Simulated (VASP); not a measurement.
# BaPbO3 (Imma) in VASP: single point with PBEsol

Aim: the single point of BaPbO3 with PBEsol.

Program: VASP 6.6.1. These are calculated values, not measurements. Logs are shortened: lines on timing, memory, paths and dates and some standing lists are left out, and cuts for length are marked.

## (1) The cell of the first run

It takes space group Imma (No. 74, orthorhombic). The conventional cell has a = 5.887 Å, b = 8.320 Å, c = 6.012 Å, α = 90.00°, β = 90.00°, γ = 90.00°. Within 3.4 Å of Ba (site symmetry mm2) lie 11 O at 2.58 to 3.23 Å. Pb (site symmetry 2/m) has 6 O at 2.13 Å within 2.8 Å. Within 2.8 Å of O (site symmetry 2) lie 2 Pb at 2.13 Å and 2 Ba at 2.70 Å. O (site symmetry mm2) has 2 Pb at 2.13 Å and 1 Ba at 2.58 Å within 2.8 Å.

## (2) Single point, PBEsol (volume scaled by 0.94, then relaxed in part)

The input, INCAR:

```
PREC = Accurate
ENCUT = 520
EDIFF = 1E-6
ISMEAR = 0
SIGMA = 0.01
LREAL = F
LASPH = T
NELM = 100
ALGO = Normal
ISIF = 2
LWAVE = F
LCHARG = T
GGA = PS
LELF = T
LVHAR = T
NBANDS = 53
```

The input, KPOINTS:

```
regular mesh
0
Gamma
  8 8 8
```

The input, POSCAR:

```
BaPbO3
1.0
   -2.9436813681      4.1599645350      3.0062188127
    2.9436813681     -4.1599645350      3.0062188127
    2.9436813681      4.1599645350     -3.0062188127
Ba Pb O
2 2 6
Direct
    0.2448567839      0.9948567839      0.2500000000
    0.7551432161      0.0051432161      0.7500000000
    0.5000000000      0.5000000000      0.0000000000
    0.0000000000      0.5000000000      0.5000000000
    0.2073979137      0.5000000000      0.2073979137
    0.7926020863      0.0000000000      0.2926020863
    0.7926020863      0.5000000000      0.7926020863
    0.2073979137      0.0000000000      0.7073979137
    0.6744630271      0.4244630271      0.2500000000
    0.3255369729      0.5755369729      0.7500000000
```

Potentials or basis: VASP PAW PBE potentials, release 64 (Ba_sv, Pb_d, O).

Started as:

```
> cat potpaw_PBE.64/Ba_sv/POTCAR potpaw_PBE.64/Pb_d/POTCAR potpaw_PBE.64/O/POTCAR > POTCAR
> mpirun -np 1 vasp_std > vasp.out
```

OUTCAR:

```text
PREC = Accurate
   ENCUT = 520
   EDIFF = 1E-6
   ISMEAR = 0
   LREAL = F
   LASPH = T
   NELM = 100
   ISIF = 2
   GGA = PS

 ion  position               nearest neighbor table
   1  0.245  0.995  0.250-   9 2.58   8 2.70   7 2.70   6 2.70   5 2.70  10 2.98  10 2.98   8 3.23
                             5 3.23   6 3.23   7 3.23   4 3.60   4 3.60   3 3.60   3 3.60   4 3.63
   2  0.755  0.005  0.750-  10 2.58   6 2.70   5 2.70   8 2.70   7 2.70   9 2.98   9 2.98   7 3.23
                             6 3.23   8 3.23   5 3.23   3 3.60   3 3.60   4 3.60   4 3.60   3 3.63
   3  0.500  0.500  0.000-   9 2.13  10 2.13   5 2.13   7 2.13   6 2.13   8 2.13   2 3.60   1 3.60
                             2 3.60   1 3.60   1 3.63   2 3.63   1 3.68   2 3.68
   4  0.000  0.500  0.500-   9 2.13  10 2.13   5 2.13   7 2.13   8 2.13   6 2.13   2 3.60   2 3.60
                             1 3.60   1 3.60   1 3.63   2 3.63   2 3.68   1 3.68
   5  0.207  0.500  0.207-   3 2.13   4 2.13   2 2.70   1 2.70   1 3.23   2 3.23
   6  0.793  0.000  0.293-   4 2.13   3 2.13   2 2.70   1 2.70   2 3.23   1 3.23
   7  0.793  0.500  0.793-   3 2.13   4 2.13   1 2.70   2 2.70   2 3.23   1 3.23
   8  0.207  0.000  0.707-   3 2.13   4 2.13   1 2.70   2 2.70   1 3.23   2 3.23
   9  0.674  0.424  0.250-   3 2.13   4 2.13   1 2.58   2 2.98   2 2.98
  10  0.326  0.576  0.750-   3 2.13   4 2.13   2 2.58   1 2.98   1 2.98

  LATTYP: Found a body centered orthorhombic cell.
 ALAT       =     5.8873627362
 B/A-ratio  =     1.0212446378
 C/A-ratio  =     1.4131843820

  Lattice vectors:

 A1 = (   2.9436813681,  -4.1599645350,  -3.0062188127)
 A2 = (  -2.9436813681,  -4.1599645350,   3.0062188127)
 A3 = (  -2.9436813681,   4.1599645350,  -3.0062188127)

Analysis of symmetry for initial positions (statically):
=====================================================================
 Subroutine PRICEL returns:
 Original cell was already a primitive cell.

 Routine SETGRP: Setting up the symmetry group for a
 body centered orthorhombic supercell.

 Subroutine GETGRP returns: Found  8 space group operations
 (whereof  4 operations were pure point group operations)
 out of a pool of  8 trial point group operations.

The static configuration has the point symmetry C_2h.
 The point group associated with its full space group is D_2h.

Analysis of symmetry for dynamics (positions and initial velocities):
=====================================================================
 Subroutine PRICEL returns:
 Original cell was already a primitive cell.

 Routine SETGRP: Setting up the symmetry group for a
 body centered orthorhombic supercell.

 Subroutine GETGRP returns: Found  8 space group operations
 (whereof  4 operations were pure point group operations)
 out of a pool of  8 trial point group operations.

The dynamic configuration has the point symmetry C_2h.
 The point group associated with its full space group is D_2h.

 Subroutine INISYM returns: Found  8 space group operations
 (whereof  4 operations are pure point group operations),
 and found     1 'primitive' translations

----------------------------------------------------------------------------------------

                                     Primitive cell

  volume of cell :     147.2519

  direct lattice vectors                    reciprocal lattice vectors
    -2.943681368  4.159964535  3.006218813     0.000000000  0.120193332  0.166321892
     2.943681368 -4.159964535  3.006218813     0.169855340  0.000000000  0.166321892
     2.943681368  4.159964535 -3.006218813     0.169855340  0.120193332  0.000000000

  length of vectors
     5.916748810  5.916748810  5.916748810     0.205205772  0.237726331  0.208079970

  position of ions in fractional coordinates (direct lattice)
     0.244856784  0.994856784  0.250000000
     0.755143216  0.005143216  0.750000000
     0.500000000  0.500000000  0.000000000
     0.000000000  0.500000000  0.500000000
     0.207397914  0.500000000  0.207397914
     0.792602086  0.000000000  0.292602086
     0.792602086  0.500000000  0.792602086
     0.207397914  0.000000000  0.707397914
     0.674463027  0.424463027  0.250000000
     0.325536973  0.575536973  0.750000000

  ion indices of the primitive-cell ions
   primitive index   ion index
                 1           1
                 2           2
                 3           3
                 4           4
                 5           5
                 6           6
                 7           7
                 8           8
                 9           9
                10          10

----------------------------------------------------------------------------------------

 KPOINTS: regular mesh

Automatic generation of k-mesh.
 Grid dimensions read from file:
 generate k-points for:    8    8    8

 Generating k-lattice:

  Cartesian coordinates                     Fractional coordinates (reciprocal lattice)
     0.000000000  0.015024167  0.020790236     0.125000000  0.000000000  0.000000000
     0.021231918  0.000000000  0.020790236     0.000000000  0.125000000  0.000000000
     0.021231918  0.015024167  0.000000000     0.000000000  0.000000000  0.125000000

  Length of vectors
     0.025650721  0.029715791  0.026009996

  Shift w.r.t. Gamma in fractional coordinates (k-lattice)
     0.000000000  0.000000000  0.000000000

 Subroutine IBZKPT returns following result:
 ===========================================

 Found     95 irreducible k-points:

 Following reciprocal coordinates:
            Coordinates               Weight
  0.000000  0.000000  0.000000      1.000000
  0.125000 -0.000000  0.000000      4.000000
  0.250000 -0.000000  0.000000      4.000000
  0.375000 -0.000000  0.000000      4.000000
  0.500000 -0.000000  0.000000      2.000000
 -0.000000  0.125000  0.000000      4.000000
[... 16 lines left out ...]
  0.125000  0.375000  0.000000      8.000000
  0.250000  0.375000  0.000000      8.000000
 [... further k-points ...]
   k-points           NKPTS =     95   k-points in BZ     NKDIM =     95   number of bands    NBANDS=     53
   number of dos      NEDOS =    301   number of ions     NIONS =     10
   total plane-waves  NPLWV = 110592
   dimension x,y,z NGX =    48 NGY =   48 NGZ =   48
   dimension x,y,z NGXF=    96 NGYF=   96 NGZF=   96
   ions per type =               2   2   6
   NGX,Y,Z   is equivalent  to a cutoff of  13.49, 13.49, 13.49 a.u.
   NGXF,Y,Z  is equivalent  to a cutoff of  26.97, 26.97, 26.97 a.u.
 SYSTEM =  unknown system
   PREC   = accura    normal or accurate (medium, high low for compatibility)
   ISTART =      0    job   : 0-new  1-cont  2-samecut
   ICHARG =      2    charge: 1-file 2-atom 10-const
   ISPIN  =      1    spin polarized calculation?
   LNONCOLLINEAR =      F non collinear calculations
   LSORBIT =      F    spin-orbit coupling
   LASPH  =      T    aspherical Exc in radial PAW
   ENCUT  =  520.0 eV  38.22 Ry    6.18 a.u.  11.00 11.00 11.00*2*pi/ulx,y,z
   NELM   =    100;   NELMIN=  2; NELMDL= -5     # of ELM steps
   EDIFF  = 0.1E-05   stopping-criterion for ELM
   LREAL  =      F    real-space projection
   EDIFFG = 0.1E-04   stopping-criterion for IOM
   NSW    =      0    number of steps for IOM
   IBRION =     -1    ionic relax: 0-MD 1-quasi-New 2-CG
   NFREE  =      0    steps in history (QN), initial steepest desc. (CG)
   ISIF   =      2    stress and relaxation
   ISYM   =      2    0-nonsym 1-usesym 2-fastsym
   POTIM  = 0.5000    time-step for ionic-motion
   TEBEG  =    0.0;   TEEND  =   0.0 temperature during run
   PSTRESS=    0.0 pullay stress
   NELECT =      84.0000    total number of electrons
   NUPDOWN=      -1.0000    fix difference up-down
   EMIN   =  10.00;   EMAX   =-10.00  energy-range for DOS
   EFERMI =   0.00;   METHOD = LEGACY
   ISMEAR =     0;   SIGMA  =   0.01  broadening in eV -4-tet -1-fermi 0-gaus
   EFERMI_NEDOS =   21; number of points for ismear=-14 and -15
   IALGO  =     38    algorithm
   IMIX   =      4    mixing-type and parameters
     AMIX     =   0.40;   BMIX     =  1.00
     AMIX_MAG =   1.60;   BMIX_MAG =  1.00
  volume/ion in A,a.u.               =      14.73        99.37
  Fermi-wavevector in a.u.,A,eV,Ry     =   1.357733  2.565743 25.081495  1.843438
  Thomas-Fermi vector in A             =   2.484626
   LORBIT       =      0    0 simple, 1 ext, 2 COOP (PROOUT), +10 PAW based schemes
   GGA     = PS    functional components
   LHFCALC =     F    Hartree Fock is set to
   AEXX    =    0.0000 exact exchange contribution
   IVDW    =     0    specifies the selected vdW correction
   LEPSILON=     F    determine dielectric tensor
   LRPA    =     F    only Hartree local field effects (RPA)
 non-spin polarized calculation
 Gauss-broadening in eV      SIGMA  =   0.01
  energy-cutoff  :      520.00
  volume of cell :      147.25
 maximum number of plane-waves:      3984
 NGX is ok and might be reduce to    48
   NGX = 21   NGY = 21   NGZ = 21

 number of electron      84.0000008 magnetization

 Free energy of the ion-electron system (eV)
  ---------------------------------------------------
  ext. energy  EPLUGINS =         0.00000000
  ---------------------------------------------------
  free energy    TOTEN  =       -60.72715265 eV

  energy without entropy =      -60.72715265  energy(sigma->0) =      -60.72715265

 E-fermi :   4.0314     XC(G=0): -11.1977

 val. band max:        3.9010001351   @ k =   0.0000   0.0000   0.0000
 cond. band min:       4.2276919267   @ k =   0.0000   0.0000   0.0000
 fundamental gap:      0.3266917916
 Fermi energy:         4.0313791394

 k-point     1 :       0.0000    0.0000    0.0000
  band No.  band energies     occupation
      1     -20.8712      2.00000
      2     -20.6918      2.00000
      3     -13.9771      2.00000
      4     -13.9082      2.00000
      5     -13.6490      2.00000
      6     -12.5675      2.00000
[... 45 lines left out ...]
     52      11.7671      0.00000
     53      11.8039      0.00000

 k-point     2 :       0.1250   -0.0000    0.0000
  band No.  band energies     occupation
      1     -20.8629      2.00000
      2     -20.6974      2.00000
      3     -13.9445      2.00000
      4     -13.8797      2.00000
      5     -13.6398      2.00000
      6     -12.7022      2.00000
[... 45 lines left out ...]
     52      11.8049      0.00000
     53      11.9641      0.00000

 k-point     3 :       0.2500   -0.0000    0.0000
  band No.  band energies     occupation
      1     -20.8399      2.00000
      2     -20.7134      2.00000
      3     -13.8494      2.00000
      4     -13.7942      2.00000
      5     -13.6013      2.00000
      6     -12.9731      2.00000
[... 45 lines left out ...]
     52      11.9071      0.00000
     53      12.3738      0.00000
[... 1065 lines left out ...]
 k-point    23 :       0.1250    0.3750    0.0000
  band No.  band energies     occupation
      1     -20.7920      2.00000
      2     -20.7441      2.00000
      3     -13.9812      2.00000
      4     -13.8526      2.00000
      5     -13.8339      2.00000
      6     -12.8136      2.00000
[... 45 lines left out ...]
     52      12.2040      0.00000
     53      12.4261      0.00000

 k-point    24 :       0.2500    0.3750    0.0000
  band No.  band energies     occupation
      1     -20.7777      2.00000
      2     -20.7579      2.00000
      3     -13.8786      2.00000
      4     -13.8729      2.00000
      5     -13.7696      2.00000
      6     -13.0395      2.00000
[... 45 lines left out ...]
     52      12.2053      0.00000
     53      12.3767      0.00000

 [... further k-points ...]
[... 5 lines left out ...]
  --------------------------------------------------------------------------------------
  -------------------------------------------------------------------------------------
  Total        8.5953097      8.6371442      9.0629453      0.0000000      0.0000000      0.0000000
  in kB       93.5214232     93.9766035     98.6095400      0.0000000      0.0000000      0.0000000
  external PRESSURE =      95.3691889 kB  Pullay stress =       0.0000000 kB

 VOLUME and BASIS-vectors are now :
 -----------------------------------------------------------------------------
  energy-cutoff  :      520.00
  volume of cell :      147.25
      direct lattice vectors                 reciprocal lattice vectors
    -2.943681368  4.159964535  3.006218813     0.000000000  0.120193332  0.166321892
     2.943681368 -4.159964535  3.006218813     0.169855340  0.000000000  0.166321892
     2.943681368  4.159964535 -3.006218813     0.169855340  0.120193332  0.000000000

 POSITION                                       TOTAL-FORCE (eV/Angst)
 -----------------------------------------------------------------------------------
      2.94368     -2.07998      2.97530         0.000000      0.000000      0.013231
      0.00000      6.23995      0.03092         0.000000     -0.000000     -0.013231
      0.00000      0.00000      3.00622         0.000000      0.000000      0.000000
      2.94368      0.00000      0.00000         0.000000      0.000000     -0.000000
      1.47184     -0.35445      1.50311         0.000000      0.078915     -0.000000
     -1.47184      4.51441      1.50311         0.000000     -0.078915      0.000000
      1.47184      4.51441      1.50311         0.000000     -0.078915      0.000000
      1.47184      3.80552     -1.50311         0.000000      0.078915     -0.000000
      0.00000      2.07998      2.55206         0.000000     -0.000000      0.107129
      2.94368      2.07998      0.45416        -0.000000      0.000000     -0.107129
 -----------------------------------------------------------------------------------
    total drift:                                0.000000      0.000000     -0.000000

  FREE ENERGIE OF THE ION-ELECTRON SYSTEM (eV)
  ---------------------------------------------------
  free  energy   TOTEN  =       -60.7271526492 eV

  energy  without entropy=      -60.7271526492  energy(sigma->0) =      -60.72715265
```

It took 12 min on 1 thread of Intel Xeon Platinum 8488C (Sapphire Rapids), shared host; peak memory 0.72 GiB.

Results:

```
Free energy            : -60.7272 eV
Pressure               : 9.5 GPa
Largest force          : 0.107 eV/Å
Band gap on the k mesh : 0.33 eV, direct
```

Forces in eV/Å, atoms in the order of the input:
```
Ba   0.000  0.000  0.013
Ba   0.000  0.000 -0.013
Pb   0.000  0.000  0.000
Pb   0.000  0.000  0.000
O    0.000  0.079  0.000
O    0.000 -0.079  0.000
O    0.000 -0.079  0.000
O    0.000  0.079  0.000
O    0.000  0.000  0.107
O    0.000  0.000 -0.107
```

Caveat: the PAW data sets were made with another functional, which shifts forces and pressure a little; spin-orbit coupling is left out, which moves the levels of the heavy elements.
